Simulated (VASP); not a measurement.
ReB2, 6 atoms in the cell. The structure is hexagonal, space group P6_3/mmc (No. 194). Conventional cell: a = 2.900 Å, b = 2.900 Å, c = 7.478 Å, α = 90.00°, β = 90.00°, γ = 120.00°. Around Re (site symmetry -6m2) lie 8 B at 2.23 to 2.26 Å. B (site symmetry 3m) has 3 B at 1.82 Å as nearest neighbours. 

* Program: VASP 6.6.1
* Task: single point
* Functional: PBE
* Potentials or basis: VASP PAW PBE potentials, release 64 (Re, B)
* Cutoff: 520 eV
* k mesh: 9 × 9 × 4
* Occupations: gaussian, width 0.1 eV
* Spin: no spin polarisation
* Dipole correction: no
* Further INCAR settings: ALGO = Normal; EDIFF = 1e-06; NBANDS = 22

Potentials or basis: VASP PAW PBE potentials, release 64 (Re, B).

Launch:

```bash
$ cat potpaw_PBE.64/Re/POTCAR potpaw_PBE.64/B/POTCAR > POTCAR
$ mpirun -np 1 vasp_std > vasp.out
```

Hardware: 1 thread of Intel(R) Xeon(R) 6975P-C (Granite Rapids), on a shared host.

Question: How long does it take, and how much memory?

Answer: Wall time 20 s on 1 thread of Intel(R) Xeon(R) 6975P-C (Granite Rapids) (shared host), peak memory 0.19 GiB. Counts: scf iterations 12, k points 36.
